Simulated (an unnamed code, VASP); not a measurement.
## Cross-check of Te2Mo between VASP and the unnamed code

Aim: how closely do two programs agree when they are given the same cell, functional and k mesh? The cell is taken from a series of runs on this material, whose earlier steps may have relaxed, scaled, displaced or heated it; both programs get it as it stands. Other levels of theory on this material are compared in a session of their own.

Method: plane waves, with VASP 6.6.1 beside it; r2SCAN and PBE, spin-orbit coupling, in the unnamed code.

## (1) The starting structure

The cell holds 3 atoms: 2 Te and 1 Mo. Cell: a = 3.555 Å, b = 3.555 Å, c = 18.610 Å, α = 90.0°, β = 90.0°, γ = 120.0°. Vacuum lies along c.

Structure file:

```
Te Mo
1.0
     3.55547    0.00000    0.00000
    -1.77773    3.07912    0.00000
     0.00000    0.00000   18.61000
Te Mo
2 1
Direct
  0.00000 0.00000 0.59712
  0.00000 0.00000 0.40288
  0.66667 0.33333 0.50000
```

## (2) VASP: single point, r2SCAN

With cell and atoms fixed, the geometry can't cause a difference; cores, projectors, grids and the points listed under the comparison can.

Lines of VASP's logs that name or quote its potential files are left out.

INCAR

```
SYSTEM = Te2Mo
PREC = Accurate
ENCUT = 440
EDIFF = 1E-06
NELM = 120
ISMEAR = 0
SIGMA = 0.01
LREAL = .FALSE.
ALGO = Normal
METAGGA = R2SCAN
LASPH = .TRUE.
NBANDS = 19
LORBIT = 11
LWAVE = .FALSE.
LCHARG = .FALSE.
ISIF = 2
GGA_COMPAT = .FALSE.
EFERMI = MIDGAP
LMIXTAU = .TRUE.
KPAR = 2
```

POSCAR

```
Te2Mo
1.0
    3.5554659682     -0.0000000029      0.0000000000
   -1.7777329816      3.0791238522      0.0000000000
    0.0000000000      0.0000000000     18.6100000000
Te Mo
2 1
Direct
    0.0000000000      1.0000000000      0.5971223416
    0.0000000000      1.0000000000      0.4028776584
    0.6666666667      0.3333333333      0.5000000000
```

KPOINTS

```
Automatic mesh
0
Gamma
9 9 1
0 0 0
```

The projector-augmented-wave data sets are Te and Mo_sv (PBE family, release 64).

Started as:

```bash
$ mpirun -np 2 vasp_std
```

Numbers of over 12 decimals in the logs are rounded to 6 here.

Output:

```text
[banner, memory and clock lines left out]
running    2 mpi-ranks, on    1 nodes
 distrk:  each k-point on    1 cores,    2 groups
 distr:  one band on    1 cores,    1 groups

 POSCAR found type information on POSCAR TeMo
 POSCAR found :  2 types and       3 ions
|                                                                             |
|               ----> ADVICE to this user running VASP <----                  |
|                                                                             |
|     You enforced a specific xc type in the INCAR file but a different       |
|     [... a line on the potential file left out ...]
|     I HOPE YOU KNOW WHAT YOU ARE DOING!                                     |
|                                                                             |

 LDA part: xc-table for (None), standard interpolation
 POSCAR, INCAR and KPOINTS ok, starting setup
 FFT: planning ... GRIDC
 FFT: planning ... GRID_SOFT
 FFT: planning ... GRID
 WAVECAR not read
 entering main loop
       N       E                     dE             d eps       ncg     rms          rms(c)
DAV:   1     0.458902032162E+02    0.45890E+02   -0.12583E+04   648   0.954E+02
DAV:   2    -0.785660411709E+02   -0.12446E+03   -0.12218E+03   627   0.201E+02
DAV:   3    -0.855975423778E+02   -0.70315E+01   -0.69510E+01   585   0.414E+01
DAV:   4    -0.857487090964E+02   -0.15117E+00   -0.15101E+00   667   0.623E+00
DAV:   5    -0.857500599280E+02   -0.13508E-02   -0.13508E-02   608   0.640E-01    0.164E+01
DAV:   6    -0.822827339228E+02    0.34673E+01   -0.46223E+00   473   0.185E+01    0.570E+00
DAV:   7    -0.806303277517E+02    0.16524E+01   -0.20855E+00   502   0.751E+00    0.338E+00
DAV:   8    -0.804139886136E+02    0.21634E+00   -0.13257E+00   474   0.631E+00    0.259E+00
DAV:   9    -0.801588930815E+02    0.25510E+00   -0.96416E-02   497   0.212E+00    0.101E+00
DAV:  10    -0.792818915143E+02    0.87700E+00   -0.22941E-01   530   0.406E+00    0.405E-01
DAV:  11    -0.786229781439E+02    0.65891E+00   -0.73989E-02   477   0.245E+00    0.438E-01
DAV:  12    -0.789352989342E+02   -0.31232E+00   -0.36988E-02   477   0.180E+00    0.177E-01
DAV:  13    -0.786496848110E+02    0.28561E+00   -0.88389E-03   474   0.709E-01    0.229E-01
DAV:  14    -0.777941478804E+02    0.85554E+00   -0.10856E-01   482   0.252E+00    0.203E-01
[...]
DAV:  60    -0.777659561592E+02    0.34005E-05   -0.41659E-05   459   0.403E-02    0.446E-03
DAV:  61    -0.777659735204E+02   -0.17361E-04   -0.16427E-05   459   0.273E-02    0.399E-03
DAV:  62    -0.777659686424E+02    0.48779E-05   -0.48962E-06   456   0.160E-02    0.358E-03
DAV:  63    -0.777659609501E+02    0.76923E-05   -0.48468E-06   462   0.158E-02    0.362E-03
DAV:  64    -0.777659692861E+02   -0.83360E-05   -0.26592E-06   395   0.121E-02    0.368E-03
DAV:  65    -0.777659707427E+02   -0.14566E-05   -0.34267E-07   369   0.549E-03    0.370E-03
DAV:  66    -0.777659743234E+02   -0.35806E-05   -0.20907E-06   387   0.102E-02    0.351E-03
DAV:  67    -0.777659741928E+02    0.13053E-06   -0.29778E-07   360   0.492E-03
   1 F= -.77765974E+02 E0= -.77765974E+02  d E =0.000000E+00
```

Parts of OUTCAR (step 2):

```text
ion  position               nearest neighbor table
   1  0.000  0.000  0.597-   3 2.74   3 2.74   3 2.74   2 3.61
   2  0.000  0.000  0.403-   3 2.74   3 2.74   3 2.74   1 3.61
   3  0.667  0.333  0.500-   1 2.74   2 2.74   1 2.74   2 2.74   1 2.74   2 2.74

  LATTYP: Found a hexagonal cell.
 ALAT       =     3.5554659682
 C/A-ratio  =     5.2341943831

 Subroutine GETGRP returns: Found 12 space group operations
 (whereof 12 operations were pure point group operations)

The static configuration has the point symmetry D_3h.

 Found     12 irreducible k-points:

   k-points           NKPTS =     12   k-points in BZ     NKDIM =     12   number of bands    NBANDS=     19

   dimension x,y,z NGX =    24 NGY =   24 NGZ =  128
   dimension x,y,z NGXF=    48 NGYF=   48 NGZF=  256

   ENCUT  =  440.0 eV  32.34 Ry    5.69 a.u.   6.08  6.08 31.83*2*pi/ulx,y,z

   NELECT =      26.0000    total number of electrons

 k-points in reciprocal lattice and weights: Automatic mesh
   0.00000000  0.00000000  0.00000000       0.012
   0.11111111  0.00000000  0.00000000       0.074
   0.22222222  0.00000000  0.00000000       0.074
   0.33333333  0.00000000  0.00000000       0.074
   0.44444444  0.00000000  0.00000000       0.074
   0.11111111  0.11111111  0.00000000       0.074
   0.22222222  0.11111111  0.00000000       0.148
   0.33333333  0.11111111  0.00000000       0.148
   0.44444444  0.11111111  0.00000000       0.074
   0.22222222  0.22222222  0.00000000       0.074
   0.33333333  0.22222222  0.00000000       0.148
   0.33333333  0.33333333  0.00000000       0.025

 average (electrostatic) potential at core
       1 -99.2700       2 -99.2700       3 -86.9205

 E-fermi :   0.3099

 k-point     1 :       0.0000    0.0000    0.0000
  band No.  band energies     occupation
    ...
      9      -2.0388      2.00000
     10      -2.0388      2.00000
     11      -1.2443      2.00000
     12      -1.2443      2.00000
     13      -0.7324      2.00000
     14       2.8895      0.00000
     15       2.8895      0.00000
     16       3.1803      0.00000
     17       3.1803      0.00000
     18       4.4417      0.00000
    ...

 k-point     2 :       0.1111    0.0000    0.0000
  band No.  band energies     occupation
    ...
      9      -2.4145      2.00000
     10      -1.8990      2.00000
     11      -1.4708      2.00000
     12      -1.1292      2.00000
     13      -0.7604      2.00000
     14       2.3372      0.00000
     15       2.3724      0.00000
     16       2.8243      0.00000
     17       3.0356      0.00000
     18       4.6761      0.00000
    ...

 k-point     3 :       0.2222    0.0000    0.0000
  band No.  band energies     occupation
    ...
      9      -3.1219      2.00000
     10      -1.9592      2.00000
     11      -1.5248      2.00000
     12      -1.3953      2.00000
     13      -0.9814      2.00000
     14       1.4581      0.00000
     15       2.0409      0.00000
     16       2.1225      0.00000
     17       3.2942      0.00000
     18       5.2024      0.00000
    ...

  Total       -0.1599239     -0.1599239     -0.7716248      0.0000000      0.0000000      0.0000000
  in kB       -1.2576326     -1.2576326     -6.0680155      0.0000000      0.0000000      0.0000000
  external PRESSURE =      -2.8610936 kB  Pullay stress =       0.0000000 kB

  energy-cutoff  :      440.00
  volume of cell :      203.74
      direct lattice vectors                 reciprocal lattice vectors
     3.555465968 -0.000000003  0.000000000     0.281257087  0.162383854  0.000000000
    -1.777732982  3.079123852  0.000000000     0.000000000  0.324767709  0.000000000
     0.000000000  0.000000000 18.610000000     0.000000000  0.000000000  0.053734551

 POSITION                                       TOTAL-FORCE (eV/Angst)
 -----------------------------------------------------------------------------------
      0.00000      0.00000     11.11245        -0.000000      0.000000     -0.201663
      0.00000      0.00000      7.49755        -0.000000      0.000000      0.201663
      1.77773      1.02637      9.30500         0.000000     -0.000000      0.000000
 -----------------------------------------------------------------------------------
    total drift:                                0.000000     -0.000000      0.000000

  FREE ENERGIE OF THE ION-ELECTRON SYSTEM (eV)
  ---------------------------------------------------
  free  energy   TOTEN  =       -77.7659741928 eV

  energy  without entropy=      -77.7659741928  energy(sigma->0) =      -77.76597419

 total charge
# of ion       s       p       d       tot
------------------------------------------
    1        1.389   2.015   0.060   3.464
    2        1.389   2.015   0.060   3.464
    3        2.243   6.144   3.924  12.312
--------------------------------------------------
tot          5.022  10.174   4.044  19.240

[... 3 further parts left out ...]
```

## (3) the unnamed code: single point, r2SCAN

The unnamed code runs on its default PAW (the set named soft_2) files.

The same cell, functional and mesh now go to the unnamed code, which takes its cutoff from its data sets.

input.yaml

```yaml
crystal:
  lattice:
    - [3.5554659682, -2.9e-09, 0.0]
    - [-1.7777329816, 3.0791238522, 0.0]
    - [0.0, 0.0, 18.61]
  atoms:
    - { symbol: Te, position: [0.0, 0.0, 0.5971223416] }
    - { symbol: Te, position: [0.0, 0.0, 0.4028776584] }
    - { symbol: Mo, position: [0.6666666667, 0.3333333333, 0.5] }
kpoints:
  mp_grid: { grid: [9, 9, 1] }
scf:
  occupations: { method: fixed }
hamiltonian:
  xc: r2scan
  pseudopotentials: { kind: paw }
output:
  optics:
    e_range: [0, 12]
    de: 0.05
    sigma: 0.1
    nscf_kmesh: { grid: [15, 15, 1] }
    bands: { spectra_wanted_up_to: 12 }
```

Started as:

```bash
$ dft run input.yaml --threads 4 --pin off --max-ram 8192MiB --backend cpu --events-out ev --progress --plain --runs-dir out
```

Output:

```text
Engine: dft, x86_64-unknown-linux-gnu
Pseudopotentials: kind: paw
Pseudopotential: Te, paw, valence charge 16, recommended cutoff 500 eV (meta_gga), Te.paw
Pseudopotential: Mo, paw, valence charge 14, recommended cutoff 500 eV (meta_gga), Mo.paw
Functional definition: r2SCAN
  parameter k0 = 0.174
  parameter k1 = 0.065
  parameter a1 = 4.9479
  exchange = r2scan_x(k0 = k0, k1 = k1, a1 = a1)
  correlation = r2scan_c
Crystal: 3 atoms, lattice volume = 203.737 Å³
Basis set: ecut = 500 eV, 5227 PW (Γ), exchange–correlation on 108×108×576 points (64 copies of the dense FFT grid, shifted against one another)
Bands: 28, of which v1, the nominal top of the filled ones, is band 23 counted from 1 (22 counted from 0)
Symmetry: 12 space group operations
Space group: P-6m2 (ITA 187), of the structure as read, at distance tolerance 5.9e-5 Å
k-points: 12 of 81 (time reversal used)
Non-local potential: Te, projectors of the file, l = 0: 2, l = 1: 2, l = 2: 2, l = 3: 2
Non-local potential: Mo, projectors of the file, l = 0: 3, l = 1: 2, l = 2: 2, l = 3: 1
PAW form: soft (Blöchl's): semilocal exchange-correlation on the pseudo side does not see the compensation charge
PAW frozen core: Te, regenerated for the run's functional (the file was generated under x = pbe(κ = 0.804, μ = 0.219515), c = pbe(β = 0.066725))
PAW frozen core: Mo, regenerated for the run's functional (the file was generated under x = pbe(κ = 0.804, μ = 0.219515), c = pbe(β = 0.066725))
PAW one-centre angular grid: Te, 590 points (default); XC on 160 Gauss nodes
PAW one-centre angular grid: Mo, 590 points (default); XC on 160 Gauss nodes
Initial density: superposition of atomic densities (neutral atoms: chi_scale 0, normalization atom), corrected by the library's trained network
Initial wavefunctions: pseudopotential atomic-orbital guess
Functional: x = r2scan, c = r2scan; τ floored in thin density (d = 2e-4 eV/Å³)
SCF iter   1: F=—  HF=-18958.059250 eV  |F-HF|=—  |Δ(HF+E_count)|=         —  Δρ=5.09e-3  dr2=1.01e-1  dr2_τ=1.98e-2  ethr=1.77e-3  ⟨swp⟩=5.9  Hψ=1302  notcnv=0  defer=34
preconditioner: auto → Resta (q_TF=auto, 2.129 Å⁻¹)  ε∞=3.1  [insulator: Δε(μ)=1.148 eV  Ē_g=7.609 eV  n_scr=30 (ndim 8)  ℏωp=11.0 eV  f_vac=0.604  ε∞_Penn≈3.1  vacuum switching on, ρ_ref=4.2e-3 e/Å³]
SCF iter   2: F=—  HF=-18958.093759 eV  |F-HF|=—  |Δ(HF+E_count)|=   3.45e-2  Δρ=4.59e-3  dr2=1.14e-1  dr2_τ=1.14e-2  ethr=2.20e-4  ⟨swp⟩=3.0  Hψ=571  notcnv=0  defer=36
SCF iter   3: F=—  HF=-18958.082367 eV  |F-HF|=—  |Δ(HF+E_count)|=   1.14e-2  Δρ=1.94e-3  dr2=2.75e-3  dr2_τ=1.96e-4  ethr=2.20e-4  ⟨swp⟩=2.3  Hψ=390  notcnv=0  defer=35
SCF iter   4: F=—  HF=-18958.087157 eV  |F-HF|=—  |Δ(HF+E_count)|=   4.79e-3  Δρ=2.53e-4  dr2=1.60e-4  dr2_τ=2.30e-5  ethr=5.98e-6  ⟨swp⟩=3.0  Hψ=696  notcnv=0  defer=36
SCF iter   5: F=—  HF=-18958.087178 eV  |F-HF|=—  |Δ(HF+E_count)|=   2.11e-5  Δρ=6.27e-5  dr2=5.34e-6  dr2_τ=8.70e-7  ethr=3.48e-7  ⟨swp⟩=3.2  Hψ=660  notcnv=0  defer=36
SCF iter   6: F=—  HF=-18958.087197 eV  |F-HF|=—  |Δ(HF+E_count)|=   1.90e-5  Δρ=1.99e-5  dr2=6.74e-7  dr2_τ=4.18e-8  ethr=1.16e-8  ⟨swp⟩=3.1  Hψ=631  notcnv=0  defer=35
SCF iter   7: F=—  HF=-18958.087271 eV  |F-HF|=—  |Δ(HF+E_count)|=   7.42e-5  Δρ=3.95e-6  dr2=5.59e-8  dr2_τ=1.41e-9  ethr=1.46e-9  ⟨swp⟩=2.9  Hψ=635  notcnv=0  defer=33
SCF iter   8: F=—  HF=-18958.087272 eV  |F-HF|=—  |Δ(HF+E_count)|=   1.14e-7  Δρ=1.02e-6  dr2=3.26e-9  dr2_τ=6.27e-11  ethr=1.22e-10  ⟨swp⟩=3.2  Hψ=696  notcnv=0  defer=33
SCF iter   9: F=—  HF=-18958.087272 eV  |F-HF|=—  |Δ(HF+E_count)|=   9.40e-9  Δρ=2.15e-7  dr2=2.58e-10  dr2_τ=6.74e-12  ethr=7.09e-12  ⟨swp⟩=4.0  Hψ=693  notcnv=0  defer=33
SCF iter  10: F=—  HF=-18958.087272 eV  |F-HF|=—  |Δ(HF+E_count)|=  6.29e-10  Δρ=7.17e-8  dr2=1.33e-11  dr2_τ=6.54e-13  ethr=1.00e-12  ⟨swp⟩=2.0  Hψ=431  notcnv=0  defer=33
SCF iter  11: F=-18958.087272 eV  HF=-18958.087272 eV  |F-HF|=3.64e-12  |Δ(HF+E_count)|=  5.46e-11  Δρ=2.94e-8  dr2=3.08e-12  dr2_τ=2.22e-13  ethr=1.00e-12  ⟨swp⟩=12.7  Hψ=1489  notcnv=0
SCF 1 converged in 11 iterations: F = -18958.087272 eV  dr2 = 3.08e-12
  greatest PAW one-centre occupation: 0.997 electrons in one spin orbital (limit 2), on the Te atom at site 0 (counted from 0), in its partial waves of l = 2
NSCF: frozen V_eff on 27 k-points
NSCF: frozen V_eff on 1 k-points
[...]
output.optics: what the bands over the 57 summed would add to eps1, eps2 and the energy-loss function is held between a lower and an upper bound (9 Lanczos steps). eps1, eps2 and their loss function (loss_summed_bands) are given on every row as the summed bands alone make them. Along an axis, on a row where the two bounds hold the loss function to about 1 % of the greater of itself and 0.5 % of |1/eps|, its cell (loss_completed) is given, with the completed eps1 and eps2 that it is formed of (a cell that is left empty reads nan in the table and null in the record). The two bounds hold it so along every axis on all 241 rows up to 12.000 eV. [rest of the remark cut]
SCF converged after 11 iterations
Free energy (F): -18958.087272 eV
Harris-Foulkes:  -18958.087272 eV  (|F-HF|=3.64e-12)
Internal energy: -18958.087272 eV  (E = F + TS)
E sigma→0 (E₀):  -18958.087272 eV
Fermi energy:    1.329844 eV
--- Per-component energies (eV) ---
  E_band       = -1109.176504
  E_kinetic    = 801.263877
  E_local      = -30012.468122  (includes V_loc(G=0)·N_el)
  E_nonlocal   = -476.897643
  E_hartree    = 14978.110901
  E_xc         = -408.527046
  E_vxc        = -479.148910  (∫ρ·V_xc dr)
  E_paw        = -12591.145820  (= ΣΔE_a)
  E_vpaw       = -928.874944  (= ΣTr[D̂ρ^β])
  E_aug_tail   = -0.000078  (compensation charges beyond the density's cutoff)
  E_vtau       = 30.727392  (kinetic-family band-sum trace: ∫τ·v_τ [+ j·A + Jᵃ·Aᵃ] dr)
  E_ewald      = 8751.228153
  E_core_change = 0.348507  (= ΣΔE_core)
  E_smearing   = -0.000000  (= −TS)
  E_closure    = -0.000000  (closes the sum)
  Σ components = -18958.087272   (vs F -18958.087272, Δ=0.00e0)
--- Band table (eV; the first three rows and the last of 12) ---
  k-point 0: bands = [... 19 lower, -0.4344, 0.3577, 0.3577, 0.8584, 4.4766, 4.4766, 4.7651, 4.7651, ... 1 higher]
  k-point 1: bands = [... 19 lower, -0.2952, 0.1316, 0.4654, 0.8305, 3.9260, 3.9599, 4.4104, 4.6214, ... 1 higher]
  k-point 2: bands = [... 19 lower, -0.3560, 0.0774, 0.1901, 0.6116, 3.0478, 3.6326, 3.7104, 4.8777, ... 1 higher]
  k-point 11: bands = [... 19 lower, -1.7893, -1.7716, -0.5595, 1.3298, 2.4821, 3.3351, 3.9522, 5.5562, ... 1 higher]
```

It took 37 s on 4 threads of Intel Xeon Platinum 8375C at 2.90GHz (Ice Lake), shared host; peak memory 1.5 GiB.

## (4) Side by side

Known differences besides the potentials themselves: VASP keeps PBE cores, the unnamed code makes them for the functional; fixed occupations in the unnamed code, narrow Gaussian smearing in VASP; the data sets hold 46 valence electrons in the unnamed code (on its default PAW (the set named soft_2) files) and 26 in VASP; the cutoff is 500 eV in the unnamed code and 440 eV in VASP. Total energies have different zeros and are not compared.

The two programs side by side:

| quantity | unnamed code | VASP | difference |
| --- | --- | --- | --- |
| gap on the k mesh (eV) | 1.152 | 1.154 | -0.002 |

A gap on the mesh is an upper bound, since the band edges may lie between its points. Where the cell holds vacuum, a pressure given here is an average over it and none of the material.

(Part 1 of 2 ends here.)

[Lines on the potential files, build, host, timing and source positions are cut from VASP's logs without a mark.]

[Logs are printed without paths, hosts, clocks, repeated set-up lines and the standing remarks that a program may print on its own settings, such as how far it seeks lower states.]

[Hosts, paths, dates, database ids (printed as entryN), source tags and the programs' standing remarks are cut or masked in the printed files.]

[VASP runs that did not converge can be left out without a line of their own.]
